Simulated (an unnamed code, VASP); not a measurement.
**Cross-check of AlP between VASP and the unnamed code**

Aim: how closely do two programs agree when they are given the same cell, functional and k mesh? The cell is taken from a series of runs on this material, whose earlier steps may have relaxed, scaled, displaced or heated it; both programs get it as it stands.

Calculated with the unnamed code; plane waves, with VASP 6.6.1 beside it; PBE.

### Step 1. The structure

It takes space group F-43m (No. 216, cubic). The conventional cell has a = 5.452 Å, b = 5.452 Å, c = 5.452 Å, α = 90.00°, β = 90.00°, γ = 90.00°. Al has 4 P at 2.36 Å nearest. Nearest to P lie 4 Al at 2.36 Å. Farther neighbours are not listed.

Coordinates:

```xyz
2
Lattice="0.0000 2.7261 2.7261 2.7261 0.0000 2.7261 2.7261 2.7261 0.0000" Properties=species:S:1:pos:R:3 pbc="T T T"
Al    0.0000    0.0000    0.0000
P     1.3630    1.3630    1.3630
```

### Step 2. VASP: zone-centre phonons, PBE

Second derivatives magnify differences that forces hide, and they need a tight electronic threshold.

Lines of VASP's logs that name or quote its potential files are left out.

INCAR reads:

```
SYSTEM = AlP
PREC = Accurate
ENCUT = 500
EDIFF = 1E-08
NELM = 120
ISMEAR = 0
SIGMA = 0.01
LREAL = .FALSE.
ALGO = Normal
GGA = PE
NBANDS = 10
LORBIT = 11
LWAVE = .FALSE.
LCHARG = .FALSE.
ISIF = 2
IBRION = 8
LEPSILON = .TRUE.
LASPH = .TRUE.
GGA_COMPAT = .FALSE.
EFERMI = MIDGAP
KPAR = 2
```

POSCAR reads:

```
AlP
1.0
    0.0000000000      2.7260665839      2.7260665839
    2.7260665839      0.0000000000      2.7260665839
    2.7260665839      2.7260665839      0.0000000000
Al P
1 1
Direct
    0.0000000000      0.0000000000      0.0000000000
    0.2500000000      0.2500000000      0.2500000000
```

KPOINTS reads:

```
Automatic mesh
0
Gamma
8 8 8
0 0 0
```

Potentials, in the order of the species: Al and P (PBE family, release 64).

The run is started by

```bash
> mpirun -np 2 vasp_std
```

Numbers of over 12 decimals in the logs are rounded to 6 here.

The program printed:

```text
[banner, memory and clock lines left out]
running    2 mpi-ranks, on    1 nodes
 distrk:  each k-point on    1 cores,    2 groups
 distr:  one band on    1 cores,    1 groups

 POSCAR found type information on POSCAR AlP
 POSCAR found :  2 types and       2 ions
 LDA part: xc-table for (Slater+PW92), standard interpolation
 POSCAR, INCAR and KPOINTS ok, starting setup
 FFT: planning ... GRIDC
 FFT: planning ... GRID_SOFT
 FFT: planning ... GRID
 WAVECAR not read
 entering main loop
       N       E                     dE             d eps       ncg     rms          rms(c)
DAV:   1     0.116146576334E+02    0.11615E+02   -0.32277E+03   580   0.601E+02
DAV:   2    -0.987055359782E+01   -0.21485E+02   -0.20809E+02   788   0.917E+01
DAV:   3    -0.107124824305E+02   -0.84193E+00   -0.84067E+00   736   0.181E+01
DAV:   4    -0.107190709101E+02   -0.65885E-02   -0.65877E-02   716   0.192E+00
DAV:   5    -0.107191633484E+02   -0.92438E-04   -0.92436E-04   710   0.221E-01    0.454E+00
DAV:   6    -0.104105103715E+02    0.30865E+00   -0.64451E-01   630   0.321E+00    0.290E+00
DAV:   7    -0.103667009348E+02    0.43809E-01   -0.22592E-01   720   0.207E+00    0.145E+00
DAV:   8    -0.103670808002E+02   -0.37987E-03   -0.15329E-02   652   0.657E-01    0.223E-01
DAV:   9    -0.103670253364E+02    0.55464E-04   -0.67447E-04   654   0.157E-01    0.912E-02
DAV:  10    -0.103671844870E+02   -0.15915E-03   -0.24345E-04   630   0.902E-02    0.120E-02
DAV:  11    -0.103671867501E+02   -0.22631E-05   -0.28329E-05   772   0.247E-02    0.109E-02
DAV:  12    -0.103671873096E+02   -0.55950E-06   -0.14198E-06   662   0.761E-03    0.438E-03
DAV:  13    -0.103671876620E+02   -0.35245E-06   -0.57376E-07   634   0.378E-03    0.209E-03
DAV:  14    -0.103671876079E+02    0.54141E-07   -0.23415E-08   672   0.840E-04    0.116E-03
DAV:  15    -0.103671875888E+02    0.19106E-07   -0.37944E-09   328   0.328E-04    0.311E-04
DAV:  16    -0.103671875843E+02    0.45021E-08   -0.63672E-10   304   0.150E-04
   1 F= -.10367188E+02 E0= -.10367188E+02  d E =0.000000E+00
 Linear response reoptimize wavefunctions to high precision
DAV:   1    -0.103671875842E+02    0.99362E-10   -0.88717E-11   344   0.601E-05
 Linear response G [H, r] |phi>, progress :
  Direction:   1
       N       E                     dE             d eps       ncg     rms
RMM:   1    -0.446455766528E+02   -0.44646E+02   -0.34270E+01  1479   0.441E+01
RMM:   2    -0.325205188981E+02    0.12125E+02   -0.41729E+00   961   0.123E+01
RMM:   3    -0.325052375647E+02    0.15281E-01   -0.99912E-02   968   0.210E+00
RMM:   4    -0.325058200454E+02   -0.58248E-03   -0.10363E-03  1007   0.341E-01
RMM:   5    -0.325059410106E+02   -0.12097E-03    0.14317E-04  1005   0.628E-02
RMM:   6    -0.325059625135E+02   -0.21503E-04    0.26871E-05  1034   0.136E-02
RMM:   7    -0.325059651956E+02   -0.26822E-05    0.57436E-06  1034   0.304E-03
RMM:   8    -0.325059657649E+02   -0.56925E-06   -0.60810E-06  1086   0.766E-04
RMM:   9    -0.325059657301E+02    0.34775E-07   -0.21574E-05   941   0.201E-04
RMM:  10    -0.325059656225E+02    0.10760E-06   -0.26864E-06   714   0.665E-05
RMM:  11    -0.325059656335E+02   -0.10956E-07    0.77358E-08   556   0.377E-05
RMM:  12    -0.325059656335E+02   -0.25054E-10    0.13295E-07   498   0.351E-05
RMM:  13    -0.325059656336E+02   -0.96016E-10    0.91838E-08   428   0.352E-05
 Linear response G [H, r] |phi>, progress :
  Direction:   2
       N       E                     dE             d eps       ncg     rms
RMM:   1    -0.435654814020E+02   -0.43565E+02   -0.54408E+01  1452   0.426E+01
RMM:   2    -0.333834054367E+02    0.10182E+02   -0.32047E+00   964   0.113E+01
RMM:   3    -0.333912121889E+02   -0.78068E-02   -0.73006E-02   969   0.189E+00
RMM:   4    -0.333921185239E+02   -0.90633E-03   -0.76362E-04  1009   0.313E-01
RMM:   5    -0.333922315001E+02   -0.11298E-03    0.15049E-04  1009   0.582E-02
RMM:   6    -0.333922523688E+02   -0.20869E-04    0.27661E-05  1041   0.125E-02
RMM:   7    -0.333922549242E+02   -0.25554E-05    0.11719E-05  1031   0.281E-03
RMM:   8    -0.333922554142E+02   -0.48999E-06    0.26786E-06  1087   0.698E-04
RMM:   9    -0.333922554480E+02   -0.33889E-07   -0.89146E-06   933   0.184E-04
RMM:  10    -0.333922553614E+02    0.86649E-07    0.52878E-07   689   0.602E-05
RMM:  11    -0.333922553614E+02   -0.88249E-11    0.24850E-08   553   0.371E-05
 Linear response G [H, r] |phi>, progress :
  Direction:   3
       N       E                     dE             d eps       ncg     rms
RMM:   1    -0.243487039587E+02   -0.24349E+02    0.14089E+02  1393   0.419E+01
RMM:   2    -0.208088254172E+02    0.35399E+01   -0.37858E+00   938   0.110E+01
RMM:   3    -0.207684698096E+02    0.40356E-01   -0.12516E-01   948   0.204E+00
RMM:   4    -0.207674216343E+02    0.10482E-02   -0.25291E-03   988   0.339E-01
RMM:   5    -0.207674470191E+02   -0.25385E-04   -0.11390E-04   994   0.646E-02
RMM:   6    -0.207674485687E+02   -0.15497E-05   -0.70854E-06  1025   0.147E-02
[...]
RMM:   9    -0.207674486753E+02   -0.16109E-07    0.93670E-07   924   0.227E-04
RMM:  10    -0.207674486519E+02    0.23344E-07   -0.23173E-06   746   0.767E-05
RMM:  11    -0.207674486497E+02    0.21792E-08   -0.64535E-07   565   0.408E-05
RMM:  12    -0.207674486497E+02    0.56843E-13    0.20852E-07   430   0.354E-05
[...]
RMM:   4    -0.870606713982E+00   -0.29100E-01   -0.28102E-02  3125   0.800E-01    0.229E-01
RMM:   5    -0.895627557304E+00   -0.25021E-01   -0.13127E-03  3090   0.236E-01    0.594E-02
RMM:   6    -0.895762617094E+00   -0.13506E-03   -0.41166E-05  3226   0.346E-02    0.395E-02
RMM:   7    -0.896986014904E+00   -0.12234E-02   -0.27182E-05  3091   0.321E-02    0.605E-03
RMM:   8    -0.897014574128E+00   -0.28559E-04   -0.89004E-07  3341   0.417E-03    0.826E-04
RMM:   9    -0.897064571536E+00   -0.49997E-04   -0.23417E-07  3165   0.245E-03    0.112E-03
RMM:  10    -0.897059355381E+00    0.52162E-05   -0.57612E-08  3394   0.465E-04    0.358E-04
RMM:  11    -0.897057413577E+00    0.19418E-05   -0.13616E-07  3141   0.199E-04    0.531E-05
RMM:  12    -0.897058853737E+00   -0.14402E-05   -0.13691E-07  2345   0.467E-05    0.519E-06
 change of polarisation eV/A/(eV/A) component  1 :     1.636     0.503     0.284
 dielectric tensor                  component  1 :     8.305     2.248     1.270
 Linear response to external field, progress :
  Direction:   2
       N       E                     dE             d eps       ncg     rms          rms(c)
RMM:   1    -0.862704979800E+00   -0.86270E+00   -0.35210E+00  4315   0.328E+00
RMM:   2    -0.889964740719E+00   -0.27260E-01   -0.13216E-02  3097   0.663E-01    0.144E+00
RMM:   3    -0.841505742914E+00    0.48459E-01   -0.42442E-02  3064   0.932E-01    0.763E-01
RMM:   4    -0.870607424323E+00   -0.29102E-01   -0.28131E-02  3123   0.801E-01    0.229E-01
RMM:   5    -0.895629916809E+00   -0.25022E-01   -0.13127E-03  3089   0.236E-01    0.594E-02
RMM:   6    -0.895763073582E+00   -0.13316E-03   -0.41170E-05  3225   0.346E-02    0.395E-02
RMM:   7    -0.896985905243E+00   -0.12228E-02   -0.27200E-05  3095   0.321E-02    0.605E-03
RMM:   8    -0.897014656134E+00   -0.28751E-04   -0.88981E-07  3333   0.417E-03    0.826E-04
RMM:   9    -0.897064771935E+00   -0.50116E-04   -0.22127E-07  3163   0.245E-03    0.112E-03
RMM:  10    -0.897059518480E+00    0.52535E-05    0.13401E-08  3400   0.465E-04    0.358E-04
RMM:  11    -0.897057575761E+00    0.19427E-05   -0.79928E-08  3137   0.199E-04    0.534E-05
RMM:  12    -0.897059017457E+00   -0.14417E-05   -0.14620E-07  2366   0.467E-05    0.519E-06
 change of polarisation eV/A/(eV/A) component  2 :     0.478     1.636     0.272
 dielectric tensor                  component  2 :     2.136     8.305     1.213
 Linear response to external field, progress :
  Direction:   3
       N       E                     dE             d eps       ncg     rms          rms(c)
RMM:   1    -0.862677992103E+00   -0.86268E+00   -0.35207E+00  4317   0.328E+00
RMM:   2    -0.889964780237E+00   -0.27287E-01   -0.13226E-02  3097   0.664E-01    0.144E+00
RMM:   3    -0.841505742647E+00    0.48459E-01   -0.42442E-02  3064   0.932E-01    0.763E-01
RMM:   4    -0.870607279799E+00   -0.29102E-01   -0.28131E-02  3123   0.801E-01    0.229E-01
RMM:   5    -0.895629727410E+00   -0.25022E-01   -0.13127E-03  3088   0.236E-01    0.594E-02
RMM:   6    -0.895763067562E+00   -0.13334E-03   -0.41162E-05  3223   0.346E-02    0.395E-02
RMM:   7    -0.896985913895E+00   -0.12228E-02   -0.27199E-05  3098   0.321E-02    0.605E-03
RMM:   8    -0.897014663524E+00   -0.28750E-04   -0.89192E-07  3329   0.417E-03    0.826E-04
RMM:   9    -0.897064769714E+00   -0.50106E-04   -0.23554E-07  3166   0.245E-03    0.112E-03
RMM:  10    -0.897059519745E+00    0.52500E-05   -0.47481E-08  3389   0.465E-04    0.358E-04
RMM:  11    -0.897057578060E+00    0.19417E-05   -0.25223E-08  3146   0.199E-04    0.533E-05
RMM:  12    -0.897059015928E+00   -0.14379E-05    0.94693E-08  2341   0.467E-05    0.519E-06
 change of polarisation eV/A/(eV/A) component  3 :     0.380     0.408     1.636
 dielectric tensor                  component  3 :     1.698     1.820     8.305
 Linear response DOF=           2
 Linear response progress:
  Degree of freedom:   1/  2
       N       E                     dE             d eps       ncg     rms          rms(c)
RMM:   1    -0.712495051269E-02   -0.71250E-02   -0.48173E-04  4568   0.578E-01
RMM:   2    -0.595116252430E-02    0.11738E-02   -0.40471E-04  2963   0.138E-01    0.657E-02
RMM:   3    -0.588611296603E-02    0.65050E-04    0.12562E-06  3091   0.348E-02    0.397E-02
RMM:   4    -0.586349040859E-02    0.22623E-04    0.17649E-05  2955   0.336E-02    0.634E-03
RMM:   5    -0.585160176577E-02    0.11889E-04    0.28556E-06  3117   0.869E-03    0.109E-03
RMM:   6    -0.584745018107E-02    0.41516E-05    0.11611E-06  3186   0.183E-03    0.561E-04
RMM:   7    -0.584524542326E-02    0.22048E-05    0.93961E-07  3132   0.752E-04    0.131E-04
RMM:   8    -0.584515609398E-02    0.89329E-07   -0.66587E-08  3199   0.213E-04    0.394E-05
RMM:   9    -0.584515137169E-02    0.47223E-08    0.18000E-08  3235   0.659E-05    0.999E-06
 first order change of Fermi-energy  -0.92186E+00
 force on displaced ion       1 direction 1 : -10.345   0.000   0.000
 Born effective charge ion    1 direction 1 :   2.219   0.000   0.000
 Linear response progress:
  Degree of freedom:   2/  2
       N       E                     dE             d eps       ncg     rms          rms(c)
RMM:   1    -0.498801608206E-01   -0.49880E-01    0.43370E-02  4406   0.147E+00
RMM:   2    -0.487654512356E-01    0.11147E-02   -0.64858E-04  2958   0.212E-01    0.114E-01
RMM:   3    -0.491287257479E-01   -0.36327E-03   -0.98301E-05  3026   0.588E-02    0.613E-02
RMM:   4    -0.496776251844E-01   -0.54890E-03   -0.91043E-05  3034   0.465E-02    0.149E-02
RMM:   5    -0.496984955257E-01   -0.20870E-04   -0.26121E-06  3144   0.146E-02    0.642E-03
RMM:   6    -0.496986429024E-01   -0.14738E-06    0.27906E-08  3230   0.181E-03    0.553E-03
RMM:   7    -0.496998935082E-01   -0.12506E-05    0.14416E-07  3132   0.161E-03    0.443E-04
RMM:   8    -0.496992760151E-01    0.61749E-06    0.37478E-08  3258   0.202E-04    0.199E-04
RMM:   9    -0.496989966003E-01    0.27941E-06   -0.35893E-08  3173   0.116E-04    0.687E-05
RMM:  10    -0.496991244548E-01   -0.12785E-06   -0.29654E-08  3372   0.174E-05    0.111E-05
RMM:  11    -0.496991422917E-01   -0.17837E-07   -0.19896E-08  3273   0.765E-06    0.179E-06
RMM:  12    -0.496991430924E-01   -0.80069E-09   -0.12454E-08  3139   0.181E-06    0.184E-06
 first order change of Fermi-energy   0.92222E+00
 force on displaced ion       2 direction 1 : -10.348   0.000   0.000
 Born effective charge ion    2 direction 1 :  -2.267   0.000   0.000
 Born effective charges drift removed
 Linear response finished
```

OUTCAR, selected parts (step 2):

```text
ion  position               nearest neighbor table
   1  0.000  0.000  0.000-   2 2.36   2 2.36   2 2.36   2 2.36
   2  0.250  0.250  0.250-   1 2.36   1 2.36   1 2.36   1 2.36

  LATTYP: Found a face centered cubic cell.
 ALAT       =     5.4521331678

 Subroutine GETGRP returns: Found 24 space group operations
 (whereof 24 operations were pure point group operations)

The static configuration has the point symmetry T_d .

 Found     29 irreducible k-points:

   k-points           NKPTS =     29   k-points in BZ     NKDIM =     29   number of bands    NBANDS=     10

   dimension x,y,z NGX =    28 NGY =   28 NGZ =   28
   dimension x,y,z NGXF=    56 NGYF=   56 NGZF=   56

   ENCUT  =  500.0 eV  36.75 Ry    6.06 a.u.   7.03  7.03  7.03*2*pi/ulx,y,z

   NELECT =       8.0000    total number of electrons

 k-points in reciprocal lattice and weights: Automatic mesh
   0.00000000  0.00000000  0.00000000       0.002
   0.12500000  0.00000000  0.00000000       0.016
   0.25000000  0.00000000  0.00000000       0.016
   0.37500000  0.00000000  0.00000000       0.016
   0.50000000  0.00000000  0.00000000       0.008
   0.12500000  0.12500000  0.00000000       0.012
   0.25000000  0.12500000  0.00000000       0.047
   0.37500000  0.12500000  0.00000000       0.047
   0.50000000  0.12500000  0.00000000       0.047
[...]
-0.37500000  0.50000000  0.12500000       0.023
  -0.25000000  0.50000000  0.25000000       0.012

 average (electrostatic) potential at core
       1 -74.9953       2 -82.5227

  Total        0.6522438      0.6522438      0.6522438      0.0000000      0.0000000     -0.0000000
  in kB       25.7917700     25.7917700     25.7917700      0.0000000      0.0000000     -0.0000000
  external PRESSURE =      25.7917700 kB  Pullay stress =       0.0000000 kB

  energy-cutoff  :      500.00
  volume of cell :       40.52
      direct lattice vectors                 reciprocal lattice vectors
     0.000000000  2.726066584  2.726066584    -0.183414449  0.183414449  0.183414449
     2.726066584  0.000000000  2.726066584     0.183414449 -0.183414449  0.183414449
     2.726066584  2.726066584  0.000000000     0.183414449  0.183414449 -0.183414449

 POSITION                                       TOTAL-FORCE (eV/Angst)
 -----------------------------------------------------------------------------------
      0.00000      0.00000      0.00000         0.000000      0.000000      0.000000
      1.36303      1.36303      1.36303        -0.000000     -0.000000     -0.000000
 -----------------------------------------------------------------------------------
    total drift:                                0.000000      0.000000      0.000000

 MACROSCOPIC STATIC DIELECTRIC TENSOR (including local field effects in DFT)
 ------------------------------------------------------
           8.305119    -0.000000     0.000000
           0.000000     8.305119    -0.000000
           0.000000    -0.000000     8.305119
 ------------------------------------------------------

 PIEZOELECTRIC TENSOR (including local field effects)  for field in x, y, z        (C/m^2)
          XX          YY          ZZ          XY          YZ          ZX
  --------------------------------------------------------------------------------
  x     0.00000    -0.00000    -0.00000     0.00000    -0.68214     0.00000
  y     0.00000     0.00000    -0.00000    -0.00000     0.00000    -0.68214
  z    -0.00000     0.00000     0.00000    -0.68214     0.00000    -0.00000

 BORN EFFECTIVE CHARGES (including local field effects) (in |e|, cummulative output)
 ---------------------------------------------------------------------------------
 ion    1
    1     2.24161    -0.00000     0.00000
    2     0.00000     2.24161    -0.00000
    3    -0.00000    -0.00000     2.24161
 ion    2
    1    -2.24161     0.00000    -0.00000
    2    -0.00000    -2.24161     0.00000
    3     0.00000     0.00000    -2.24161

 Eigenvectors and eigenvalues of the dynamical matrix
 ----------------------------------------------------

   1 f  =   13.242325 THz    83.203980 2PiTHz  441.716408 cm-1    54.765830 meV
             X         Y         Z           dx          dy          dz
      0.000000  0.000000  0.000000    -0.000000    0.731021    0.000000
      1.363033  1.363033  1.363033     0.000000   -0.682355    0.000000

   2 f  =   13.242325 THz    83.203980 2PiTHz  441.716408 cm-1    54.765830 meV
             X         Y         Z           dx          dy          dz
      0.000000  0.000000  0.000000    -0.000000   -0.000000    0.731021
      1.363033  1.363033  1.363033     0.000000    0.000000   -0.682355

   3 f  =   13.242325 THz    83.203980 2PiTHz  441.716408 cm-1    54.765830 meV
             X         Y         Z           dx          dy          dz
      0.000000  0.000000  0.000000     0.731021   -0.000000    0.000000
      1.363033  1.363033  1.363033    -0.682355   -0.000000   -0.000000

   4 f/i=    0.000760 THz     0.004777 2PiTHz    0.025363 cm-1     0.003145 meV
             X         Y         Z           dx          dy          dz
      0.000000  0.000000  0.000000    -0.059004   -0.591795    0.334523
      1.363033  1.363033  1.363033    -0.063212   -0.634002    0.358381

   5 f/i=    0.000760 THz     0.004777 2PiTHz    0.025363 cm-1     0.003145 meV
             X         Y         Z           dx          dy          dz
      0.000000  0.000000  0.000000    -0.510563   -0.183120   -0.414006
      1.363033  1.363033  1.363033    -0.546977   -0.196180   -0.443533

   6 f/i=    0.000760 THz     0.004777 2PiTHz    0.025363 cm-1     0.003145 meV
             X         Y         Z           dx          dy          dz
      0.000000  0.000000  0.000000     0.448834   -0.286102   -0.426968
      1.363033  1.363033  1.363033     0.480845   -0.306507   -0.457420

 MACROSCOPIC STATIC DIELECTRIC TENSOR IONIC CONTRIBUTION
 ------------------------------------------------------
           2.168965     0.000000     0.000000
           0.000000     2.168965    -0.000000
           0.000000    -0.000000     2.168965
 ------------------------------------------------------

 ELASTIC MODULI CONTR FROM IONIC RELAXATION (kBar)
 Direction    XX          YY          ZZ          XY          YZ          ZX
 --------------------------------------------------------------------------------
 XX          -0.0000     -0.0000      0.0000      0.0000      0.0000     -0.0000
 YY          -0.0000     -0.0000     -0.0000      0.0000     -0.0000     -0.0000
 ZZ           0.0000     -0.0000     -0.0000      0.0000     -0.0000     -0.0000
 XY           0.0000      0.0000      0.0000   -283.8124     -0.0000      0.0000
 YZ           0.0000     -0.0000     -0.0000     -0.0000   -283.8124     -0.0000
 ZX          -0.0000     -0.0000     -0.0000      0.0000     -0.0000   -283.8124
 --------------------------------------------------------------------------------

 PIEZOELECTRIC TENSOR IONIC CONTR  for field in x, y, z        (C/m^2)
          XX          YY          ZZ          XY          YZ          ZX
  --------------------------------------------------------------------------------
  x    -0.00000     0.00000     0.00000     0.00000     0.73827     0.00000
  y     0.00000     0.00000     0.00000    -0.00000     0.00000     0.73827
  z    -0.00000    -0.00000    -0.00000     0.73827     0.00000    -0.00000
```

[end of part 1 of 2]

[Lines on the potential files, build, host, timing and source positions are cut from VASP's logs without a mark.]

[Logs are printed without paths, hosts, clocks, repeated set-up lines and the standing remarks that a program may print on its own settings, such as how far it seeks lower states.]

[Hosts, paths, dates, database ids (printed as entryN), source tags and the programs' standing remarks are cut or masked in the printed files.]

[VASP runs that did not converge can be left out without a line of their own.]
